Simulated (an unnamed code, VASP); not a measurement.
# Gd2SO2 in two plane-wave programs, part 2 of 2

One calculation is typed for both programs; each brings its own data sets. How far apart do they land? The cell is taken from a series of runs on this material, whose earlier steps may have relaxed, scaled, displaced or heated it; both programs get it as it stands.

VASP 6.6.1 and the unnamed code.

So far: The structure; the unnamed code: single point, HSE06.

## Step 3: VASP: single point, HSE06

Level of this step: HSE06, spin-polarised from a ferromagnetic start; plane waves and PAW (Gd, S, O) (VASP).

The same cell, functional, mesh and smearing now go to VASP, with its own data sets.

Lines of VASP's logs that name or quote its potential files are left out.

The run reads the wave functions of an earlier VASP run, which isn't shown here.

File INCAR:

```
SYSTEM = Gd2SO2
PREC = Accurate
ENCUT = 520
EDIFF = 1E-06
NELM = 100
ISMEAR = -1
SIGMA = 0.01
LREAL = .FALSE.
ALGO = Normal
LHFCALC = .TRUE.
AEXX = 0.25
GGA = PE
HFSCREEN = 0.208
LASPH = .TRUE.
NBANDS = 43
ISPIN = 2
MAGMOM = 6.88 6.88 -0.02 -0.03 -0.03
LMAXMIX = 6
PRECFOCK = Fast
LORBIT = 11
LWAVE = .FALSE.
LCHARG = .FALSE.
KPAR = 4
NCORE = 2
ISIF = 2
```

File POSCAR:

```
Gd2SO2
1.0
    3.8510000000      0.0000000000      0.0000000000
   -1.9255000000      3.3350638300      0.0000000000
    0.0000000000      0.0000000000      6.6640000000
Gd S O
2 1 2
Direct
    0.3333333333      0.6666666667      0.7320000000
    0.6666666667      0.3333333333      0.2680000000
    0.0000000000      0.0000000000      0.0000000000
    0.6666666667      0.3333333333      0.6280000000
    0.3333333333      0.6666666667      0.3720000000
```

File KPOINTS:

```
Automatic mesh
0
Gamma
4 4 2
0 0 0
```

PAW data sets: Gd, S and O (PBE family, release 64).

Command:

```
mpirun -np 8 vasp_std
```

Numbers of over 12 decimals in the logs are rounded to 6 here.

Output:

```text
[banner, memory and clock lines left out]
running    8 mpi-ranks, on    1 nodes
 distrk:  each k-point on    2 cores,    4 groups
 distr:  one band on    2 cores,    1 groups

 POSCAR found type information on POSCAR GdS O
 POSCAR found :  3 types and       5 ions
 LDA part: xc-table for (Slater+PW92), standard interpolation
 found WAVECAR, reading the header
 POSCAR, INCAR and KPOINTS ok, starting setup
 FFT: planning ... GRIDC
 FFT: planning ... GRID_SOFT
 FFT: planning ... GRID
 reading WAVECAR
 the WAVECAR file was read successfully
 initial charge from wavefunction
 entering main loop
       N       E                     dE             d eps       ncg     rms          rms(c)
DAV:   1    -0.827855358027E+02   -0.82786E+02   -0.14096E+00  1776   0.106E+02    0.261E+01
DAV:   2    -0.828442858067E+02   -0.58750E-01   -0.71515E-01  2528   0.901E+00    0.193E+01
DAV:   3    -0.828533568752E+02   -0.90711E-02   -0.14337E-01  2608   0.222E+00    0.860E+00
DAV:   4    -0.828490800169E+02    0.42769E-02   -0.91608E-03  2480   0.792E-01    0.493E+00
DAV:   5    -0.828479670520E+02    0.11130E-02   -0.29727E-03  2448   0.390E-01    0.258E+00
DAV:   6    -0.828475086342E+02    0.45842E-03   -0.37947E-04  2664   0.452E-01    0.149E+00
DAV:   7    -0.828473991630E+02    0.10947E-03   -0.36705E-04  2624   0.146E-01    0.849E-01
DAV:   8    -0.828473692186E+02    0.29944E-04   -0.10845E-04  2736   0.925E-02    0.326E-01
DAV:   9    -0.828473590450E+02    0.10174E-04   -0.18645E-05  2208   0.701E-02    0.172E-01
DAV:  10    -0.828473556416E+02    0.34034E-05   -0.25713E-06  1688   0.403E-02    0.104E-01
DAV:  11    -0.828473551063E+02    0.53529E-06   -0.53596E-06  1903   0.234E-02
   1 F= -.82847355E+02 E0= -.82847355E+02  d E =-.531254E-13  mag=    14.0000
```

OUTCAR, selected parts (step 3):

```text
ion  position               nearest neighbor table
   1  0.333  0.667  0.732-   4 2.33   4 2.33   4 2.33   5 2.40   3 2.85   3 2.85   3 2.85
   2  0.667  0.333  0.268-   5 2.33   5 2.33   5 2.33   4 2.40   3 2.85   3 2.85   3 2.85
   3  0.000  0.000  0.000-   1 2.85   2 2.85   2 2.85   1 2.85   2 2.85   1 2.85
   4  0.667  0.333  0.628-   1 2.33   1 2.33   1 2.33   2 2.40
   5  0.333  0.667  0.372-   2 2.33   2 2.33   2 2.33   1 2.40

  LATTYP: Found a hexagonal cell.
 ALAT       =     3.8510000000
 C/A-ratio  =     1.7304596209

 Subroutine GETGRP returns: Found 12 space group operations
 (whereof 12 operations were pure point group operations)

The static configuration has the point symmetry D_3d.

 Found      8 irreducible k-points:

   k-points           NKPTS =      8   k-points in BZ     NKDIM =     32   number of bands    NBANDS=     43

   dimension x,y,z NGX =    30 NGY =   30 NGZ =   50
   dimension x,y,z NGXF=    60 NGYF=   60 NGZF=  100

   ENCUT  =  520.0 eV  38.22 Ry    6.18 a.u.   7.16  7.16 12.39*2*pi/ulx,y,z

   NELECT =      54.0000    total number of electrons

 k-points in reciprocal lattice and weights: Automatic mesh
   0.00000000  0.00000000  0.00000000       0.031
   0.25000000  0.00000000  0.00000000       0.188
   0.50000000  0.00000000  0.00000000       0.094
   0.25000000  0.25000000  0.00000000       0.188
   0.00000000  0.00000000  0.50000000       0.031
   0.25000000  0.00000000  0.50000000       0.188
   0.50000000  0.00000000  0.50000000       0.094
   0.25000000  0.25000000  0.50000000       0.188

  exchange ACFDT corr.  =         0.00000000  see jH, gK, PRB 81, 115126

 average (electrostatic) potential at core
       1 -34.1828       2 -34.1828       3 -83.3842       4 -64.2114       5 -64.2114

 E-fermi :   2.2225

 spin component 1
 k-point     1 :       0.0000    0.0000    0.0000
  band No.  band energies     occupation
    ...
     30      -0.7245      1.00000
     31      -0.7245      1.00000
     32       1.8599      1.00000
     33       1.8599      1.00000
     34       1.9647      1.00000
     35       6.6783      0.00000
     36       7.2699      0.00000
     37       7.2699      0.00000
     38       7.9178      0.00000
     39       9.3551      0.00000
    ...

 k-point     2 :       0.2500    0.0000    0.0000
  band No.  band energies     occupation
    ...
     30      -0.0841      1.00000
     31       0.0822      1.00000
     32       0.4956      1.00000
     33       1.3752      1.00000
     34       1.4148      1.00000
     35       6.8349      0.00000
     36       7.9194      0.00000
     37       8.4266      0.00000
     38       8.8583      0.00000
     39       9.1171      0.00000
    ...

 k-point     3 :       0.5000    0.0000    0.0000
  band No.  band energies     occupation
    ...
     30      -0.2184      1.00000
     31       0.7742      1.00000
     32       0.8688      1.00000
     33       0.8808      1.00000
     34       1.2117      1.00000
     35       6.2805      0.00000
     36       8.6370      0.00000
     37       9.0171      0.00000
     38       9.0351      0.00000
     39       9.3361      0.00000
    ...

 k-point     4 :       0.2500    0.2500    0.0000
  band No.  band energies     occupation
    ...
     30      -0.1339      1.00000
     31       0.3144      1.00000
     32       0.4369      1.00000
     33       0.8795      1.00000
     34       1.0074      1.00000
     35       6.8371      0.00000
     36       8.1647      0.00000
     37       8.8740      0.00000
     38       9.1350      0.00000
     39       9.5587      0.00000
    ...

 k-point     5 :       0.0000    0.0000    0.5000
  band No.  band energies     occupation
    ...
     30      -0.3542      1.00000
     31       0.5687      1.00000
     32       0.7927      1.00000
     33       1.8906      1.00000
     34       1.8906      1.00000
     35       6.7203      0.00000
     36       7.6579      0.00000
     37       7.6579      0.00000
     38       8.6435      0.00000
     39       8.6435      0.00000
    ...

 k-point     6 :       0.2500    0.0000    0.5000
  band No.  band energies     occupation
    ...
     30      -0.4514      1.00000
     31       0.2626      1.00000
     32       1.1971      1.00000
     33       1.4331      1.00000
     34       1.5202      1.00000
     35       7.0039      0.00000
     36       7.8343      0.00000
     37       8.4221      0.00000
     38       8.8465      0.00000
     39       8.9873      0.00000
    ...

  Total       -0.7018169     -0.7018169     -0.7847759     -0.0000000     -0.0000000      0.0000000
  in kB      -13.1377727    -13.1377727    -14.6907364     -0.0000000     -0.0000000      0.0000000
  external PRESSURE =     -13.6554273 kB  Pullay stress =       0.0000000 kB

  energy-cutoff  :      520.00
  volume of cell :       85.59
      direct lattice vectors                 reciprocal lattice vectors
     3.851000000  0.000000000  0.000000000     0.259672812  0.149922168  0.000000000
    -1.925500000  3.335063830  0.000000000     0.000000000  0.299844336  0.000000000
     0.000000000  0.000000000  6.664000000     0.000000000  0.000000000  0.150060024

 POSITION                                       TOTAL-FORCE (eV/Angst)
 -----------------------------------------------------------------------------------
     -0.00000      2.22338      4.87805        -0.000000     -0.000000     -1.994904
      1.92550      1.11169      1.78595        -0.000000      0.000000      1.994904
      0.00000      0.00000      0.00000        -0.000000      0.000000      0.000000
      1.92550      1.11169      4.18499         0.000000      0.000000      0.511857
     -0.00000      2.22338      2.47901        -0.000000      0.000000     -0.511857
 -----------------------------------------------------------------------------------
    total drift:                                0.000003      0.000001      0.000020

  FREE ENERGIE OF THE ION-ELECTRON SYSTEM (eV)
  ---------------------------------------------------
  free  energy   TOTEN  =       -82.8473551063 eV

  energy  without entropy=      -82.8473551063  energy(sigma->0) =      -82.84735511

 total charge
# of ion       s       p       d       f       tot
--------------------------------------------------
    1        2.026   5.676   0.424   6.998  15.124
    2        2.026   5.676   0.424   6.998  15.124
    3        1.309   2.544   0.000   0.000   3.853
    4        1.562   3.494   0.000   0.000   5.056
    5        1.562   3.494   0.000   0.000   5.056
--------------------------------------------------
tot          8.486  20.884   0.848  13.995  44.214

 magnetization (x)
# of ion       s       p       d       f       tot
--------------------------------------------------
    1       -0.007  -0.075   0.038   6.894   6.850
    2       -0.007  -0.075   0.038   6.894   6.850
    3       -0.003  -0.020   0.000   0.000  -0.023
    4       -0.002  -0.026   0.000   0.000  -0.029
    5       -0.002  -0.026   0.000   0.000  -0.029
--------------------------------------------------
tot         -0.021  -0.222   0.077  13.787  13.620

[... 6 further parts left out ...]
```

The magnetic state follows from one typed start and may not be the lowest. The k-mesh is coarse for exact exchange; levels may shift by about 0.1 eV on a finer one.

## Step 4: Differences

Known differences besides the potentials themselves: exact exchange at q = 0 is treated differently, which shows on coarse meshes; VASP keeps PBE cores, the unnamed code makes them for the functional; the cutoff is 420 eV in the unnamed code and 520 eV in VASP; VASP takes a coarser grid for exact exchange (PRECFOCK = Fast); site moments are counted in spheres of each program's own size. Total energies have different zeros and are not compared.

Both answers:

| quantity | unnamed code | VASP | difference |
| --- | --- | --- | --- |
| gap on the k mesh (eV) | 4.313 | 4.316 | -0.003 |
| total moment (μB) | 14.00 | 14.00 | 0.00 |
| moment on Gd1 (μB) | 6.88 | 6.85 | +0.04 |
| moment on Gd2 (μB) | 6.88 | 6.85 | +0.04 |

Forces (eV/Å; atoms numbered as in POSCAR):

```csv
atom,"unnamed code x, y, z","VASP x, y, z"
Gd1,"0.000, 0.000, -2.029","0.000, 0.000, -1.995"
Gd2,"0.000, 0.000, 2.029","0.000, 0.000, 1.995"
S3,"0.000, 0.000, 0.000","0.000, 0.000, 0.000"
O4,"0.000, 0.000, 0.513","0.000, 0.000, 0.512"
O5,"0.000, 0.000, -0.513","0.000, 0.000, -0.512"
```

The forces differ by 12 meV/Å r.m.s., which is 1.7 % of the r.m.s. force of 0.752 eV/Å (both taken over all components). A gap on the mesh is an upper bound, since the band edges may lie between its points.

## Step 5: What came out

```yaml
r_m_s_force_difference_single_point_hse06: 1.7 % of the r.m.s. force
```

**Reading.** The r.m.s. force difference is 1.7 % of the r.m.s. force (single point, HSE06), within the 3 % picked in this series as the mark of a large difference. Such differences can come from data sets, numerical settings and the points named under the comparisons, not from the functional's error against experiment.

[Lines on the potential files, build, host, timing and source positions are cut from VASP's logs without a mark.]

[Logs are printed without paths, hosts, clocks, repeated set-up lines and the standing remarks that a program may print on its own settings, such as how far it seeks lower states.]

[Hosts, paths, dates, database ids (printed as entryN), source tags and the programs' standing remarks are cut or masked in the printed files.]

[VASP runs that did not converge can be left out without a line of their own.]
